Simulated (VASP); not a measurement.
# LaGe2Ru2: cell size and functional

Which functional gives which lattice for LaGe2Ru2? The starting structure is a computed structure from the Materials Project. The first relaxation on each setting starts from this cell expanded by 3 % in volume.

Main program and level: VASP 6.6.1; Kohn-Sham DFT with plane waves and PAW; PBEsol, LDA, PBE, PBEsol + D3(BJ), r2SCAN, r2SCAN + rVV10, optB86b-vdW and SCAN.

## Step 1: Set-up

The structure is tetragonal, space group I4/mmm (No. 139). The conventional cell has a = 4.309 Å, b = 4.309 Å, c = 10.141 Å, α = 90.00°, β = 90.00°, γ = 90.00°. Nearest to La lie 8 Ru at 3.33 Å and 10 Ge at 3.35 to 3.68 Å. Nearest to Ru lie 4 Ge at 2.44 Å and 4 Ru at 3.05 Å and 4 La at 3.33 Å. Ge has 4 Ru at 2.44 Å and 1 Ge at 2.79 Å and 5 La at 3.35 to 3.68 Å nearest. Farther neighbours are not listed.

Coordinates:

```cif
data_structure
_symmetry_space_group_name_H-M 'I4/mmm'
_symmetry_Int_Tables_number 139
_cell_length_a 4.3089
_cell_length_b 4.3089
_cell_length_c 10.1415
_cell_angle_alpha 90.000
_cell_angle_beta 90.000
_cell_angle_gamma 90.000
_cell_volume 188.29
loop_
_atom_site_label
_atom_site_type_symbol
_atom_site_symmetry_multiplicity
_atom_site_Wyckoff_symbol
_atom_site_fract_x
_atom_site_fract_y
_atom_site_fract_z
_atom_site_occupancy
La1 La 2 a 0.00000 0.00000 0.00000 1
Ru1 Ru 4 d 0.50000 0.00000 0.75000 1
Ge1 Ge 4 e 0.50000 0.50000 0.86268 1
```

## Step 2: Relaxation with PBEsol

PBEsol restores the gradient expansion of exchange and is tuned for the cells of solids. This run starts from the cell of an earlier relaxation, which isn't shown; the restart sets up the plane waves anew.

The input, INCAR:

```
SYSTEM = LaGe2Ru2
PREC = Accurate
ENCUT = 450
EDIFF = 1E-06
NELM = 100
ISMEAR = 1
SIGMA = 0.15
LREAL = .FALSE.
ALGO = Normal
GGA = PS
NBANDS = 41
LASPH = .TRUE.
LORBIT = 11
LWAVE = .FALSE.
LCHARG = .FALSE.
KPAR = 8
IBRION = 2
NSW = 50
ISIF = 3
EDIFFG = -0.006
```

The input, POSCAR:

```
LaGe2Ru2
1.0
    0.0000000000     -4.2706960468      0.0000000000
   -4.2706960468      0.0000000000      0.0000000000
    2.1353480234     -2.1353480234     -5.0199367770
La Ru Ge
1 2 2
Direct
    0.0000000000      0.0000000000      0.0000000000
    0.7500000000      0.7500000000      0.5000000000
    0.2500000000      0.2500000000      0.5000000000
    0.3654439729      0.6345560271      0.2691120543
    0.6345560271      0.3654439729      0.7308879457
```

The input, KPOINTS:

```
Automatic mesh
0
Gamma
8 8 8
0 0 0
```

Potentials, in the order of the species: La, Ru_pv and Ge_d (PBE family, release 64).

Started as:

```bash
mpirun -np 8 vasp_std
```

The log of the run:

```text
[banner, memory and clock lines left out]
running    8 mpi-ranks, on    1 nodes
 distrk:  each k-point on    1 cores,    8 groups
 distr:  one band on    1 cores,    1 groups

 POSCAR found type information on POSCAR LaRuGe
 POSCAR found :  3 types and       5 ions
|                                                                             |
|           W    W    AA    RRRRR   N    N  II  N    N   GGGG   !!!           |
|           W    W   A  A   R    R  NN   N  II  NN   N  G    G  !!!           |
|           W    W  A    A  R    R  N N  N  II  N N  N  G       !!!           |
|           W WW W  AAAAAA  RRRRR   N  N N  II  N  N N  G  GGG   !            |
|           WW  WW  A    A  R   R   N   NN  II  N   NN  G    G                |
|           W    W  A    A  R    R  N    N  II  N    N   GGGG   !!!           |
|                                                                             |
|     For optimal performance we recommend to set                             |
|       NCORE = 2 up to number-of-cores-per-socket                            |
|     NCORE specifies how many cores store one orbital (NPAR=cpu/NCORE).      |
|     This setting can greatly improve the performance of VASP for DFT.       |
|     The default, NCORE=1 might be grossly inefficient on modern             |
|     multi-core architectures or massively parallel machines. Do your        |
|     Unfortunately you need to use the default for GW and RPA                |
|     calculations (for HF NCORE is supported but not extensively tested      |
|     yet).                                                                   |
|                                                                             |

|                                                                             |
|               ----> ADVICE to this user running VASP <----                  |
|                                                                             |
|     You enforced a specific xc type in the INCAR file but a different       |
|     [... a line on the potential file left out ...]
|     I HOPE YOU KNOW WHAT YOU ARE DOING!                                     |
|                                                                             |

 LDA part: xc-table for (Slater+PW92), standard interpolation
 POSCAR, INCAR and KPOINTS ok, starting setup
 FFT: planning ... GRIDC
 FFT: planning ... GRID_SOFT
 FFT: planning ... GRID
 WAVECAR not read
 entering main loop
       N       E                     dE             d eps       ncg     rms          rms(c)
DAV:   1     0.770287374388E+03    0.77029E+03   -0.28422E+04  6099   0.334E+03
DAV:   2     0.101393488834E+03   -0.66889E+03   -0.63144E+03  4870   0.779E+02
DAV:   3    -0.224599673877E+02   -0.12385E+03   -0.11772E+03  5180   0.231E+02
DAV:   4    -0.393202426734E+02   -0.16860E+02   -0.15931E+02  7667   0.757E+01
DAV:   5    -0.405148863670E+02   -0.11946E+01   -0.11583E+01  7877   0.192E+01    0.183E+01
DAV:   6    -0.398221203870E+02    0.69277E+00   -0.18039E+01  6928   0.200E+01    0.561E+00
DAV:   7    -0.390370219858E+02    0.78510E+00   -0.54816E+00  6980   0.138E+01    0.484E+00
DAV:   8    -0.389714848564E+02    0.65537E-01   -0.78739E-01  7948   0.505E+00    0.947E-01
DAV:   9    -0.389591350549E+02    0.12350E-01   -0.11821E-01  7412   0.238E+00    0.374E-01
DAV:  10    -0.389581623288E+02    0.97273E-03   -0.98780E-03  7636   0.613E-01    0.132E-01
DAV:  11    -0.389582613285E+02   -0.99000E-04   -0.14642E-03  8082   0.226E-01    0.494E-02
DAV:  12    -0.389583040412E+02   -0.42713E-04   -0.19613E-04  7948   0.738E-02    0.243E-02
DAV:  13    -0.389583259156E+02   -0.21874E-04   -0.84769E-05  7946   0.407E-02    0.136E-02
DAV:  14    -0.389583334954E+02   -0.75798E-05   -0.31712E-05  7148   0.183E-02    0.723E-03
DAV:  15    -0.389583356538E+02   -0.21584E-05   -0.20753E-05  7561   0.150E-02    0.224E-03
DAV:  16    -0.389583354642E+02    0.18962E-06   -0.29272E-06  6140   0.750E-03
   1 F= -.38958335E+02 E0= -.38958962E+02  d E =-.389583E+02
 curvature:   0.00 expect dE= 0.000E+00 dE for cont linesearch  0.000E+00
 trial: gam= 0.00000 g(F)=  0.376E-05 g(S)=  0.425E-04 ort = 0.000E+00 (trialstep = 0.100E+01)
 search vector abs. value=  0.463E-04
 bond charge predicted
       N       E                     dE             d eps       ncg     rms          rms(c)
DAV:   1    -0.389596556696E+02   -0.13200E-02   -0.23605E-02  6467   0.145E+00    0.297E-01
DAV:   2    -0.389590514008E+02    0.60427E-03   -0.12993E-02  7140   0.710E-01    0.178E-01
DAV:   3    -0.389583745984E+02    0.67680E-03   -0.28789E-03  6946   0.348E-01    0.504E-02
DAV:   4    -0.389583274124E+02    0.47186E-04   -0.41116E-04  7212   0.151E-01    0.200E-02
DAV:   5    -0.389583224938E+02    0.49186E-05   -0.47584E-05  7443   0.593E-02    0.142E-02
DAV:   6    -0.389583234539E+02   -0.96014E-06   -0.71097E-06  5692   0.198E-02
   2 F= -.38958323E+02 E0= -.38958953E+02  d E =0.120103E-04
 trial-energy change:    0.000012  1 .order    0.000020   -0.000046    0.000087
 step:   0.4404(harm=  0.3467)  dis= 0.00013  next Energy=   -38.958346 (dE=-0.109E-04)
 bond charge predicted
       N       E                     dE             d eps       ncg     rms          rms(c)
DAV:   1    -0.389587649710E+02   -0.44248E-03   -0.74072E-03  6438   0.811E-01    0.166E-01
DAV:   2    -0.389585813609E+02    0.18361E-03   -0.40788E-03  7124   0.399E-01    0.992E-02
DAV:   3    -0.389583671540E+02    0.21421E-03   -0.90193E-04  7036   0.195E-01    0.284E-02
DAV:   4    -0.389583503993E+02    0.16755E-04   -0.12529E-04  7252   0.848E-02    0.109E-02
DAV:   5    -0.389583478159E+02    0.25834E-05   -0.14001E-05  6802   0.325E-02    0.772E-03
DAV:   6    -0.389583460024E+02    0.18135E-05   -0.17930E-06  4564   0.111E-02    0.133E-03
DAV:   7    -0.389583459802E+02    0.22230E-07   -0.26833E-07  3635   0.723E-03
   3 F= -.38958346E+02 E0= -.38958974E+02  d E =-.105161E-04
 curvature:  -0.17 expect dE=-0.198E-06 dE for cont linesearch -0.357E-07
 trial: gam= 0.00000 g(F)=  0.653E-08 g(S)=  0.116E-05 ort =-0.312E-05 (trialstep = 0.888E+00)
 search vector abs. value=  0.116E-05
 reached required accuracy - stopping structural energy minimisation
```

Run time: 35 s. Hardware: 8 MPI ranks of Intel Xeon 6975P-C (Granite Rapids), shared host; peak memory 2.8 GiB.

Lines that name or quote the potential files are left out of all logs, and their timing lines are given in words.

Parts of OUTCAR (step 2):

```text
ion  position               nearest neighbor table
   1  0.000  0.000  0.000-   2 3.30   2 3.30   3 3.30   3 3.30   2 3.30   3 3.30   2 3.30   3 3.30

  LATTYP: Found a body centered tetragonal cell.
 ALAT       =     4.2706960468
 C/A-ratio  =     2.3508752306

 Subroutine GETGRP returns: Found 16 space group operations
 (whereof 16 operations were pure point group operations)

The static configuration has the point symmetry D_4h.

 Found     59 irreducible k-points:

   k-points           NKPTS =     59   k-points in BZ     NKDIM =     59   number of bands    NBANDS=     41

   dimension x,y,z NGX =    30 NGY =   30 NGZ =   42
   dimension x,y,z NGXF=    60 NGYF=   60 NGZF=   84

   ENCUT  =  450.0 eV  33.07 Ry    5.75 a.u.   7.39  7.39 10.13*2*pi/ulx,y,z

   NELECT =      67.0000    total number of electrons

 k-points in reciprocal lattice and weights: Automatic mesh
   0.00000000  0.00000000  0.00000000       0.002
   0.12500000  0.00000000  0.00000000       0.016
   0.25000000  0.00000000  0.00000000       0.016
   0.37500000  0.00000000  0.00000000       0.016
   0.50000000  0.00000000  0.00000000       0.008
   0.12500000  0.12500000  0.00000000       0.008
   0.25000000  0.12500000  0.00000000       0.031
   0.37500000  0.12500000  0.00000000       0.031
   0.50000000  0.12500000  0.00000000       0.031
[...]
-0.12500000  0.12500000  0.37500000       0.008
   0.00000000  0.00000000  0.50000000       0.002

 average (electrostatic) potential at core
       1 -94.1227       2 -69.4718       3 -69.4718       4 -68.8829       5 -68.8829

 E-fermi :   9.4063

 k-point     1 :       0.0000    0.0000    0.0000
  band No.  band energies     occupation
    ...
     31       8.8610      2.00000
     32       8.8610      2.00000
     33       9.0192      2.00161
     34       9.1184      2.02059
     35       9.3234      1.79468
     36      10.5517     -0.00000
     37      11.3255     -0.00000
     38      11.3255     -0.00000
     39      12.0016     -0.00000
     40      12.1275     -0.00000
    ...

 k-point     2 :       0.1250    0.0000    0.0000
  band No.  band energies     occupation
    ...
     31       8.7353      2.00000
     32       8.8483      2.00000
     33       9.0288      2.00215
     34       9.1289      2.02525
     35       9.3810      1.28058
     36      10.6754     -0.00000
     37      11.2073     -0.00000
     38      11.3488     -0.00000
     39      12.0256     -0.00000
     40      12.1249     -0.00000
    ...

 k-point     3 :       0.2500    0.0000    0.0000
  band No.  band energies     occupation
    ...
     30       8.3305      2.00000
     31       8.4128      2.00000
     32       8.6486      2.00000
     33       8.6589      2.00000
     34       9.0605      2.00530
     35       9.9685     -0.00000
     36      10.6419     -0.00000
     37      11.3516     -0.00000
     38      11.4829     -0.00000
     39      12.1018     -0.00000
    ...

  Total        0.0069003      0.0069003     -0.0049770      0.0000000     -0.0000000     -0.0000000
  in kB        0.1208077      0.1208077     -0.0871357      0.0000000     -0.0000000     -0.0000000
  external PRESSURE =       0.0514932 kB  Pullay stress =       0.0000000 kB

  energy-cutoff  :      450.00
  volume of cell :       91.51
      direct lattice vectors                 reciprocal lattice vectors
     0.000000000 -4.269999612  0.000000000     0.000000000 -0.234192059  0.099619023
    -4.269999612  0.000000000  0.000000000    -0.234192059 -0.000000000 -0.099619023
     2.134999806 -2.134999806 -5.019121711     0.000000000 -0.000000000 -0.199238046

 POSITION                                       TOTAL-FORCE (eV/Angst)
 -----------------------------------------------------------------------------------
      0.00000     -0.00000      0.00000        -0.000000      0.000000      0.000000
     -2.13500     -4.27000     -2.50956        -0.000000      0.000000     -0.000000
      0.00000     -2.13500     -2.50956        -0.000000     -0.000000      0.000000
     -2.13500     -2.13500     -1.35084         0.000000     -0.000000     -0.000260
     -0.00000     -4.27000     -3.66828         0.000000      0.000000      0.000260
 -----------------------------------------------------------------------------------
    total drift:                                0.000000     -0.000000     -0.000000

  FREE ENERGIE OF THE ION-ELECTRON SYSTEM (eV)
  ---------------------------------------------------
  free  energy   TOTEN  =       -38.9583459802 eV

  energy  without entropy=      -38.9602296454  energy(sigma->0) =      -38.95897387

 reached required accuracy - stopping structural energy minimisation

 total charge
# of ion       s       p       d       f       tot
--------------------------------------------------
    1        2.042   5.630   0.715   0.147   8.533
    2        0.330   6.243   6.182   0.000  12.754
    3        0.330   6.243   6.182   0.000  12.754
    4        1.122   1.330  10.108   0.000  12.560
    5        1.122   1.330  10.108   0.000  12.560
--------------------------------------------------
tot          4.945  20.776  33.293   0.147  59.161

[... 3 further parts left out ...]
```

CONTCAR:

```
LaGe2Ru2
   1.00000000000000
     0.0000000000000000   -4.2699996119395225    0.0000000000000000
    -4.2699996119395225    0.0000000000000000    0.0000000000000000
     2.1349998059697612   -2.1349998059697612   -5.0191217109005981
  La              Ru              Ge
     1     2     2
Direct
     0.0000000000000000    0.0000000000000000    0.0000000000000000
     0.7500000000000000    0.7500000000000000    0.5000000000000000
     0.2500000000000000    0.2500000000000000    0.5000000000000000
     0.3654307623451140    0.6345692376548859    0.2691384754097809
     0.6345692376548859    0.3654307623451140    0.7308615245902191
```

This run has no spin polarisation. Its electron count is odd, so without a moment it is a metal by construction. The PAW data sets were made with PBE, which is usual practice but a small mismatch for other functionals. The run keeps the 16 symmetry operations of its start, so it cannot find a distortion of lower symmetry.

With PBEsol the relaxed cell holds 18.303 Å³ an atom, -2.80 % against the starting cell, with a = 4.270 Å and c = 10.038 Å.

## Step 3: Relaxation with LDA

LDA, the lowest rung, knows the local density alone. This run starts from the cell of an earlier relaxation, which isn't shown; the restart sets up the plane waves anew.

INCAR, as its differences from that of step 2:

```diff
@@ -9,3 +9,3 @@
 ALGO = Normal
-GGA = PS
+GGA = CA
 NBANDS = 41
```

The input, POSCAR:

```
LaGe2Ru2
1.0
    0.0000000000     -4.2451230291      0.0000000000
   -4.2451230291      0.0000000000      0.0000000000
    2.1225615146     -2.1225615146     -4.9799965801
La Ru Ge
1 2 2
Direct
    0.0000000000      0.0000000000      0.0000000000
    0.7500000000      0.7500000000      0.5000000000
    0.2500000000      0.2500000000      0.5000000000
    0.3656296596      0.6343703404      0.2687406808
    0.6343703404      0.3656296596      0.7312593192
```

KPOINTS is that of step 2.

PAW data sets: La, Ru_pv and Ge_d (LDA family, release 64).

Started as:

```bash
mpirun -np 8 vasp_std
```

The log of the run:

```text
[banner, memory and clock lines left out]
running    8 mpi-ranks, on    1 nodes
[...]
[... a notice as in an earlier step ...]

 LDA part: xc-table for (Slater(with rela. corr.)+CA(PZ))
 , standard interpolation
 POSCAR, INCAR and KPOINTS ok, starting setup
[...]
entering main loop
       N       E                     dE             d eps       ncg     rms          rms(c)
DAV:   1     0.749489899552E+03    0.74949E+03   -0.28563E+04  6175   0.331E+03
DAV:   2     0.935226729862E+02   -0.65597E+03   -0.61935E+03  4870   0.756E+02
DAV:   3    -0.256787691460E+02   -0.11920E+03   -0.11304E+03  5283   0.226E+02
DAV:   4    -0.410475144026E+02   -0.15369E+02   -0.14406E+02  7593   0.730E+01
[...]
DAV:  12    -0.407756109398E+02   -0.44559E-05   -0.70294E-05  7204   0.475E-02    0.173E-02
DAV:  13    -0.407756119759E+02   -0.10361E-05   -0.10264E-05  6624   0.221E-02    0.579E-03
DAV:  14    -0.407756118636E+02    0.11230E-06   -0.86542E-07  4332   0.877E-03
   1 F= -.40775612E+02 E0= -.40776283E+02  d E =-.407756E+02
[... from here on, the cycles between the ionic steps are left out ...]
   2 F= -.40775545E+02 E0= -.40776222E+02  d E =0.667991E-04
   3 F= -.40775628E+02 E0= -.40776301E+02  d E =-.164577E-04
   4 F= -.40775629E+02 E0= -.40776301E+02  d E =-.167462E-04
   5 F= -.40775630E+02 E0= -.40776304E+02  d E =-.183775E-05
   6 F= -.40775631E+02 E0= -.40776304E+02  d E =-.212609E-05
[...]
reached required accuracy - stopping structural energy minimisation
```

Run time: 51 s. Hardware: 8 MPI ranks; peak memory 2.5 GiB; 5.3 min of CPU time.

OUTCAR, selected parts (step 3):

```text
  Total       -0.0017691     -0.0017691     -0.0081433      0.0000000     -0.0000000      0.0000000
  in kB       -0.0316000     -0.0316000     -0.1454537      0.0000000     -0.0000000      0.0000000
  external PRESSURE =      -0.0695512 kB  Pullay stress =       0.0000000 kB

 POSITION                                       TOTAL-FORCE (eV/Angst)
 -----------------------------------------------------------------------------------
     -0.00000     -0.00000     -0.00000         0.000000     -0.000000      0.000000
     -2.12228     -4.24455     -2.48937        -0.000000      0.000000     -0.000000
      0.00000     -2.12228     -2.48937         0.000000     -0.000000      0.000000
     -2.12228     -2.12228     -1.33778        -0.000000      0.000000      0.003639
      0.00000     -4.24455     -3.64097         0.000000     -0.000000     -0.003639
 -----------------------------------------------------------------------------------
    total drift:                                0.000000     -0.000000     -0.000000

  FREE ENERGIE OF THE ION-ELECTRON SYSTEM (eV)
  ---------------------------------------------------
  free  energy   TOTEN  =       -40.7756307359 eV

  energy  without entropy=      -40.7776517665  energy(sigma->0) =      -40.77630441

[... 2 parts as in an earlier step ...]

[... 2 further parts left out ...]
[key lines of the parts left out:]
E-fermi :   9.5941
```

With LDA the relaxed cell holds 17.940 Å³ an atom, -4.72 % against the starting cell, with a = 4.245 Å and c = 9.957 Å. That is -1.98 % from PBEsol.

(Continued in part 2 of 3.)

[Lines on the potential files, build, host, timing and source positions are cut from VASP's logs without a mark.]

[Logs are printed without paths, hosts, clocks, repeated set-up lines and the standing remarks that a program may print on its own settings, such as how far it seeks lower states.]

[Hosts, paths, dates, database ids (printed as entryN), source tags and the programs' standing remarks are cut or masked in the printed files.]
